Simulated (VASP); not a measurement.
# Cs3Bi2Br9: input slips in a band-gap run and what they do

Aim: see how common mistakes in a band-structure run show up, on Cs3Bi2Br9. The starting structure is a measured crystal structure from the Crystallography Open Database. Cell and atoms stay as given unless a step says otherwise.

Main program and level: VASP 6.6.1; Kohn-Sham DFT with plane waves and PAW; LDA.

### 1. The starting structure

Symmetry: P-3m1, No. 164, trigonal system. Conventional cell: a = 7.972 Å, b = 7.972 Å, c = 9.867 Å, α = 90.00°, β = 90.00°, γ = 120.00°. Bi has 6 Br at 2.71 to 2.98 Å nearest. Cs has 12 Br at 3.99 to 4.07 Å nearest. Nearest to Cs lie 12 Br at 3.96 to 4.01 Å. Nearest to Br lie 1 Bi at 2.71 Å and 4 Cs at 3.96 to 4.07 Å. Nearest to Br lie 2 Bi at 2.98 Å and 4 Cs at 3.99 to 4.01 Å. Farther neighbours and most contacts between anions are not listed.

Structure file:

```xyz
14
Lattice="7.9720 0.0000 0.0000 -3.9860 6.9040 0.0000 0.0000 0.0000 9.8670" Properties=species:S:1:pos:R:3 pbc="T T T"
Bi    0.0000    4.6026    7.9745
Bi    3.9860    2.3013    1.8925
Cs    0.0000    0.0000    0.0000
Cs    0.0000    4.6026    3.2867
Cs    3.9860    2.3013    6.5803
Br    1.9812    5.7465    6.5181
Br   -1.9812    5.7465    6.5181
Br    0.0000    2.3149    6.5181
Br    3.9860    4.5891    3.3489
Br    5.9672    1.1574    3.3489
Br    2.0048    1.1574    3.3489
Br   -1.9930    3.4520    0.0000
Br    3.9860    0.0000    0.0000
Br    1.9930    3.4520    0.0000
```

### 2. Reference bands

Input file INCAR:

```
SYSTEM = Cs3Bi2Br9
PREC = Accurate
ENCUT = 350
EDIFF = 1E-06
NELM = 100
ISMEAR = 0
SIGMA = 0.03
LREAL = .FALSE.
ALGO = Normal
GGA = CA
NBANDS = 92
LORBIT = 11
LWAVE = .FALSE.
LCHARG = .FALSE.
KPAR = 4
NCORE = 2
LASPH = .TRUE.
```

Input file POSCAR:

```
Cs3Bi2Br9
1.0
    7.9720000000      0.0000000000      0.0000000000
   -3.9860000000      6.9039545190      0.0000000000
    0.0000000000      0.0000000000      9.8670000000
Bi Cs Br
2 3 9
Direct
    0.3333333333      0.6666666667      0.8082000000
    0.6666666667      0.3333333333      0.1918000000
    0.0000000000      0.0000000000      0.0000000000
    0.3333333333      0.6666666667      0.3331000000
    0.6666666667      0.3333333333      0.6669000000
    0.6646999999      0.8323499999      0.6606000000
    0.1676500001      0.8323499999      0.6606000000
    0.1676500001      0.3353000001      0.6606000000
    0.8323499999      0.6646999999      0.3394000000
    0.8323499999      0.1676500001      0.3394000000
    0.3353000001      0.1676500001      0.3394000000
    0.0000000000      0.5000000000      0.0000000000
    0.5000000000      0.0000000000      0.0000000000
    0.5000000000      0.5000000000      0.0000000000
```

Input file KPOINTS:

```
Automatic mesh
0
Gamma
4 4 2
0 0 0
```

Input file KPOINTS_OPT:

```
Line mode
8
Line-mode
Reciprocal
  0.00000000   0.00000000   0.00000000 GAMMA
  0.50000000   0.00000000   0.00000000 M

  0.50000000   0.00000000   0.00000000 M
  0.33333333   0.33333333   0.00000000 K

  0.33333333   0.33333333   0.00000000 K
  0.00000000   0.00000000   0.00000000 GAMMA

  0.00000000   0.00000000   0.00000000 GAMMA
  0.00000000   0.00000000   0.50000000 A

  0.00000000   0.00000000   0.50000000 A
  0.50000000   0.00000000   0.50000000 L

  0.50000000   0.00000000   0.50000000 L
  0.33333333   0.33333333   0.50000000 H

  0.33333333   0.33333333   0.50000000 H
  0.00000000   0.00000000   0.50000000 A

  0.50000000   0.00000000   0.50000000 L
  0.50000000   0.00000000   0.00000000 M

  0.33333333   0.33333333   0.00000000 K
  0.33333333   0.33333333   0.50000000 H
```

PAW data sets: Bi_d, Cs_sv and Br (LDA family, release 64).

Command:

```sh
mpirun -np 8 vasp_std
```

What it wrote:

```text
[banner, memory and clock lines left out]
running    8 mpi-ranks, on    1 nodes
 distrk:  each k-point on    2 cores,    4 groups
 distr:  one band on    2 cores,    1 groups

 POSCAR found type information on POSCAR BiCsBr
 POSCAR found :  3 types and      14 ions
 LDA part: xc-table for (Slater(with rela. corr.)+CA(PZ))
 , standard interpolation
 POSCAR, INCAR and KPOINTS ok, starting setup
 FFT: planning ... GRIDC
 FFT: planning ... GRID_SOFT
 FFT: planning ... GRID
 WAVECAR not read
 entering main loop
       N       E                     dE             d eps       ncg     rms          rms(c)
DAV:   1     0.845091300659E+03    0.84509E+03   -0.41066E+04  1536   0.858E+02
DAV:   2     0.498294667584E+02   -0.79526E+03   -0.76168E+03  1788   0.225E+02
DAV:   3    -0.469499195741E+02   -0.96779E+02   -0.95912E+02  1840   0.981E+01
DAV:   4    -0.502329958101E+02   -0.32831E+01   -0.32753E+01  1768   0.228E+01
DAV:   5    -0.503341777327E+02   -0.10118E+00   -0.10113E+00  2040   0.350E+00    0.791E+00
DAV:   6    -0.485468352183E+02    0.17873E+01   -0.20016E+00  2004   0.542E+00    0.543E+00
DAV:   7    -0.483967329219E+02    0.15010E+00   -0.10094E+00  1936   0.239E+00    0.207E+00
DAV:   8    -0.483816693854E+02    0.15064E-01   -0.11597E-01  1836   0.122E+00    0.558E-01
DAV:   9    -0.483790116845E+02    0.26577E-02   -0.14421E-02  1912   0.418E-01    0.152E-01
DAV:  10    -0.483790771543E+02   -0.65470E-04   -0.14485E-03  1876   0.115E-01    0.804E-02
DAV:  11    -0.483791396596E+02   -0.62505E-04   -0.23542E-04  1928   0.415E-02    0.268E-02
DAV:  12    -0.483791326751E+02    0.69845E-05   -0.63236E-05  2036   0.285E-02    0.120E-02
DAV:  13    -0.483791340087E+02   -0.13335E-05   -0.18171E-05  1832   0.148E-02    0.576E-03
DAV:  14    -0.483791339219E+02    0.86777E-07   -0.94499E-07  1280   0.370E-03
   1 F= -.48379134E+02 E0= -.48379134E+02  d E =-.830294E-13
 Start KPOINTS_OPT (optional k-point list driver)
k-point batch [1-8\72]
       N       E                     dE             ncg
DAV:   1    -0.113332007463E+04   -0.74078E+04     1576
DAV:   2    -0.749643588226E+04   -0.63631E+04     1816
DAV:   3    -0.826816457115E+04   -0.77173E+03     1844
DAV:   4    -0.829237968456E+04   -0.24215E+02     1752
DAV:   5    -0.829313772818E+04   -0.75804E+00     2024
DAV:   6    -0.829315873573E+04   -0.21008E-01     1972
DAV:   7    -0.829315933239E+04   -0.59666E-03     2112
DAV:   8    -0.829315934386E+04   -0.11471E-04     1932
DAV:   9    -0.829315934398E+04   -0.11886E-06     1352
[...]
k-point batch [65-72\72]
       N       E                     dE             ncg
DAV:   1    -0.110106575485E+04   -0.14566E+05     1568
DAV:   2    -0.750905636646E+04   -0.64080E+04     1776
DAV:   3    -0.828317693761E+04   -0.77412E+03     1896
DAV:   4    -0.830805764066E+04   -0.24881E+02     1840
DAV:   5    -0.830874599518E+04   -0.68835E+00     1960
DAV:   6    -0.830876716605E+04   -0.21171E-01     2032
DAV:   7    -0.830876786260E+04   -0.69655E-03     2120
DAV:   8    -0.830876787584E+04   -0.13237E-04     2000
DAV:   9    -0.830876787595E+04   -0.11216E-06     1384
```

Elapsed: 3.3 min, on 8 MPI ranks of Intel Xeon Platinum 8259CL at 2.50GHz (Skylake/Cascade Lake), shared host; peak memory 2.8 GiB.

The logs omit lines about the potential files and the build; timing stands in the text.

From OUTCAR (step 2):

```text
ion  position               nearest neighbor table
   1  0.333  0.667  0.808-   7 2.71   6 2.71   8 2.71  12 2.98  13 2.98  14 2.98
   2  0.667  0.333  0.192-  10 2.71  11 2.71   9 2.71  12 2.98  13 2.98  14 2.98
   3  0.000  0.000  0.000-
   4  0.333  0.667  0.333-
   5  0.667  0.333  0.667-
   6  0.665  0.832  0.661-   1 2.71
   7  0.168  0.832  0.661-   1 2.71
   8  0.168  0.335  0.661-   1 2.71
   9  0.832  0.665  0.339-   2 2.71
  10  0.832  0.168  0.339-   2 2.71
  11  0.335  0.168  0.339-   2 2.71
  12  0.000  0.500  0.000-   1 2.98   2 2.98
  13  0.500  0.000  0.000-   1 2.98   2 2.98
  14  0.500  0.500  0.000-   1 2.98   2 2.98

  LATTYP: Found a hexagonal cell.
 ALAT       =     7.9720000000
 C/A-ratio  =     1.2377069744

 Subroutine GETGRP returns: Found 12 space group operations
 (whereof 12 operations were pure point group operations)

The static configuration has the point symmetry D_3d.

 Found      8 irreducible k-points:

   k-points           NKPTS =      8   k-points in BZ     NKDIM =      8   number of bands    NBANDS=     92

   dimension x,y,z NGX =    50 NGY =   50 NGZ =   60
   dimension x,y,z NGXF=   100 NGYF=  100 NGZF=  120

   ENCUT  =  350.0 eV  25.72 Ry    5.07 a.u.  12.16 12.16 15.05*2*pi/ulx,y,z

   NELECT =     120.0000    total number of electrons

 k-points in reciprocal lattice and weights: Automatic mesh
   0.00000000  0.00000000  0.00000000       0.031
   0.25000000  0.00000000  0.00000000       0.188
   0.50000000  0.00000000  0.00000000       0.094
   0.25000000  0.25000000  0.00000000       0.188
   0.00000000  0.00000000  0.50000000       0.031
   0.25000000  0.00000000  0.50000000       0.188
   0.50000000  0.00000000  0.50000000       0.094
   0.25000000  0.25000000  0.50000000       0.188

 average (electrostatic) potential at core
       1-110.2761       2-110.2761       3 -48.4747       4 -48.3873       5 -48.3873
       6 -70.0358       7 -70.0358       8 -70.0358       9 -70.0358      10 -70.0358
      11 -70.0358      12 -70.0175      13 -70.0175      14 -70.0175

 E-fermi :   0.3221

 k-point     1 :       0.0000    0.0000    0.0000
  band No.  band energies     occupation
    ...
     56      -0.4904      2.00000
     57      -0.4904      2.00000
     58      -0.4829      2.00000
     59      -0.4488      2.00000
     60       0.1795      2.00000
     61       2.5836      0.00000
     62       3.3536      0.00000
     63       3.3536      0.00000
     64       4.1680      0.00000
     65       4.4420      0.00000
    ...

 k-point     2 :       0.2500    0.0000    0.0000
  band No.  band energies     occupation
    ...
     56      -0.6401      2.00000
     57      -0.6305      2.00000
     58      -0.5239      2.00000
     59      -0.3734      2.00000
     60       0.1633      2.00000
     61       3.0141      0.00000
     62       3.2792      0.00000
     63       3.3128      0.00000
     64       4.2874      0.00000
     65       4.6898      0.00000
    ...

 k-point     3 :       0.5000    0.0000    0.0000
  band No.  band energies     occupation
    ...
     56      -0.7290      2.00000
     57      -0.6712      2.00000
     58      -0.4003      2.00000
     59      -0.3250      2.00000
     60      -0.0985      2.00000
     61       3.2799      0.00000
     62       3.2871      0.00000
     63       3.3305      0.00000
     64       4.4670      0.00000
     65       4.8090      0.00000
    ...

  Total       -4.3078855     -4.3078855     -4.6564948      0.0000000     -0.0000000     -0.0000000
  in kB      -12.7093807    -12.7093807    -13.7378688      0.0000000     -0.0000000     -0.0000000
  external PRESSURE =     -13.0522101 kB  Pullay stress =       0.0000000 kB

  energy-cutoff  :      350.00
  volume of cell :      543.06
      direct lattice vectors                 reciprocal lattice vectors
     7.972000000  0.000000000  0.000000000     0.125439037  0.072422262  0.000000000
    -3.986000000  6.903954519  0.000000000     0.000000000  0.144844523  0.000000000
     0.000000000  0.000000000  9.867000000     0.000000000  0.000000000  0.101347927

 POSITION                                       TOTAL-FORCE (eV/Angst)
 -----------------------------------------------------------------------------------
     -0.00000      4.60264      7.97451        -0.000000      0.000000      0.263867
      3.98600      2.30132      1.89249        -0.000000      0.000000     -0.263867
      0.00000      0.00000      0.00000        -0.000000      0.000000      0.000000
     -0.00000      4.60264      3.28670        -0.000000      0.000000      0.019181
      3.98600      2.30132      6.58030        -0.000000      0.000000     -0.019181
      1.98124      5.74651      6.51814         0.068159      0.039352     -0.047949
     -1.98124      5.74651      6.51814        -0.068159      0.039352     -0.047949
      0.00000      2.31490      6.51814        -0.000000     -0.078703     -0.047949
      3.98600      4.58906      3.34886        -0.000000      0.078703      0.047949
      5.96724      1.15745      3.34886         0.068159     -0.039352      0.047949
      2.00476      1.15745      3.34886        -0.068159     -0.039352      0.047949
     -1.99300      3.45198      0.00000        -0.000000      0.000000      0.000000
      3.98600      0.00000      0.00000        -0.000000      0.000000      0.000000
      1.99300      3.45198      0.00000        -0.000000      0.000000      0.000000
 -----------------------------------------------------------------------------------
    total drift:                               -0.000000      0.000000     -0.000000

  FREE ENERGIE OF THE ION-ELECTRON SYSTEM (eV)
  ---------------------------------------------------
  free  energy   TOTEN  =       -48.3791339219 eV

  energy  without entropy=      -48.3791339219  energy(sigma->0) =      -48.37913392

 total charge
# of ion       s       p       d       tot
------------------------------------------
    1        1.643   0.992   9.982  12.617
    2        1.643   0.992   9.982  12.617
    3        1.835   4.684   0.017   6.536
    4        1.836   4.683   0.018   6.537
    5        1.836   4.683   0.018   6.537
    6        1.617   3.211   0.011   4.839
    7        1.617   3.211   0.011   4.839
    8        1.617   3.211   0.011   4.839
    9        1.617   3.211   0.011   4.839
   10        1.617   3.211   0.011   4.839
   11        1.617   3.211   0.011   4.839
   12        1.613   3.230   0.009   4.852
   13        1.613   3.230   0.009   4.852
   14        1.613   3.230   0.009   4.852
--------------------------------------------------
tot         23.334  44.994  20.108  88.436

[... 3 further parts left out ...]
```

Spin-orbit coupling is off here; with elements this heavy it can split and shift levels by tenths of an eV, and by up to about 1 eV where a band edge is a 6p state.

The reference gap is 2.394 eV.

### 3. Bands with one electron missing

A slip made on purpose: one electron missing. Against step 2 the input has NELECT = 119 (also changed: NELM).

Edit INCAR of step 2 so:

```diff
@@ -4,3 +4,3 @@
 EDIFF = 1E-06
-NELM = 100
+NELM = 60
 ISMEAR = 0
@@ -17 +17,2 @@
 LASPH = .TRUE.
+NELECT = 119
```

POSCAR is that of step 2.

KPOINTS is that of step 2.

KPOINTS_OPT is that of step 2.

Command:

```sh
mpirun -np 8 vasp_std
```

What it wrote:

```text
[... set-up lines as in an earlier step ...]
 entering main loop
       N       E                     dE             d eps       ncg     rms          rms(c)
DAV:   1     0.835038149557E+03    0.83504E+03   -0.40438E+04  1536   0.846E+02
DAV:   2     0.484503849982E+02   -0.78659E+03   -0.75469E+03  1788   0.223E+02
DAV:   3    -0.469534988412E+02   -0.95404E+02   -0.94492E+02  1840   0.973E+01
DAV:   4    -0.501775720172E+02   -0.32241E+01   -0.32156E+01  1768   0.225E+01
DAV:   5    -0.502767974261E+02   -0.99225E-01   -0.99173E-01  2040   0.347E+00BRMIX: very serious problems
 the old and the new charge density differ
 old charge density:   120.00000 new  119.00000
BRMIX: very serious problems
 the old and the new charge density differ
 old charge density:   120.00000 new  119.00000
BRMIX: very serious problems
 the old and the new charge density differ
 old charge density:   120.00000 new  119.00000
BRMIX: very serious problems
 the old and the new charge density differ
 old charge density:   120.00000 new  119.00000
    0.785E+00
[...]
1 F= -.48334951E+02 E0= -.48332511E+02  d E =-.488010E-02
 Start KPOINTS_OPT (optional k-point list driver)
k-point batch [1-8\72]
       N       E                     dE             ncg
DAV:   1    -0.130959495900E+04   -0.74916E+04     1576
DAV:   2    -0.761013460658E+04   -0.63005E+04     1816
DAV:   3    -0.836833266036E+04   -0.75820E+03     1804
DAV:   4    -0.839193776567E+04   -0.23605E+02     1800
DAV:   5    -0.839263179296E+04   -0.69403E+00     1984
DAV:   6    -0.839265180813E+04   -0.20015E-01     2032
DAV:   7    -0.839265231476E+04   -0.50663E-03     2072
DAV:   8    -0.839265232159E+04   -0.68283E-05     1968
DAV:   9    -0.839265232169E+04   -0.10630E-06     1296
[...]
k-point batch [65-72\72]
       N       E                     dE             ncg
DAV:   1    -0.129072052711E+04   -0.14590E+05     1576
DAV:   2    -0.762595642911E+04   -0.63352E+04     1796
DAV:   3    -0.838069775318E+04   -0.75474E+03     1872
DAV:   4    -0.840393946316E+04   -0.23242E+02     1832
DAV:   5    -0.840459054848E+04   -0.65109E+00     1952
DAV:   6    -0.840461035016E+04   -0.19802E-01     2072
DAV:   7    -0.840461089112E+04   -0.54096E-03     2072
DAV:   8    -0.840461090190E+04   -0.10776E-04     2032
DAV:   9    -0.840461090200E+04   -0.10648E-06     1376
```

It took 3.3 min on 8 MPI ranks; peak memory 2.8 GiB; 26 min of CPU time.

Parts of OUTCAR (step 3):

```text
  Total      -13.3892728    -13.3892728    -14.1691817      0.0000000      0.0000000      0.0000000
  in kB      -39.5018317    -39.5018317    -41.8027655      0.0000000      0.0000000      0.0000000
  external PRESSURE =     -40.2688096 kB  Pullay stress =       0.0000000 kB

 POSITION                                       TOTAL-FORCE (eV/Angst)
 -----------------------------------------------------------------------------------
     -0.00000      4.60264      7.97451         0.000000     -0.000000      0.049347
      3.98600      2.30132      1.89249         0.000000     -0.000000     -0.049347
      0.00000      0.00000      0.00000         0.000000     -0.000000      0.000000
     -0.00000      4.60264      3.28670         0.000000     -0.000000      0.015180
      3.98600      2.30132      6.58030         0.000000     -0.000000     -0.015180
      1.98124      5.74651      6.51814        -0.140940     -0.081372      0.091554
     -1.98124      5.74651      6.51814         0.140940     -0.081372      0.091554
      0.00000      2.31490      6.51814         0.000000      0.162743      0.091554
      3.98600      4.58906      3.34886        -0.000000     -0.162743     -0.091554
      5.96724      1.15745      3.34886        -0.140940      0.081372     -0.091554
      2.00476      1.15745      3.34886         0.140940      0.081372     -0.091554
     -1.99300      3.45198      0.00000         0.000000     -0.000000      0.000000
      3.98600      0.00000      0.00000         0.000000     -0.000000      0.000000
      1.99300      3.45198      0.00000         0.000000     -0.000000      0.000000
 -----------------------------------------------------------------------------------
    total drift:                               -0.000000      0.000000     -0.000000

  FREE ENERGIE OF THE ION-ELECTRON SYSTEM (eV)
  ---------------------------------------------------
  free  energy   TOTEN  =       -48.3349510325 eV

  energy  without entropy=      -48.3300709280  energy(sigma->0) =      -48.33251098

[... 2 parts as in an earlier step ...]

[... 1 further part left out ...]
[key lines of the parts left out:]
E-fermi :  -0.2803
```

With one electron missing there is no gap to read, since by its occupations the run counts as a metal (its levels may still leave one).

(Continued in part 2 of 2.)

[Lines on the potential files, build, host, timing and source positions are cut from VASP's logs without a mark.]

[Logs are printed without paths, hosts, clocks, repeated set-up lines and the standing remarks that a program may print on its own settings, such as how far it seeks lower states.]

[Hosts, paths, dates, database ids (printed as entryN), source tags and the programs' standing remarks are cut or masked in the printed files.]
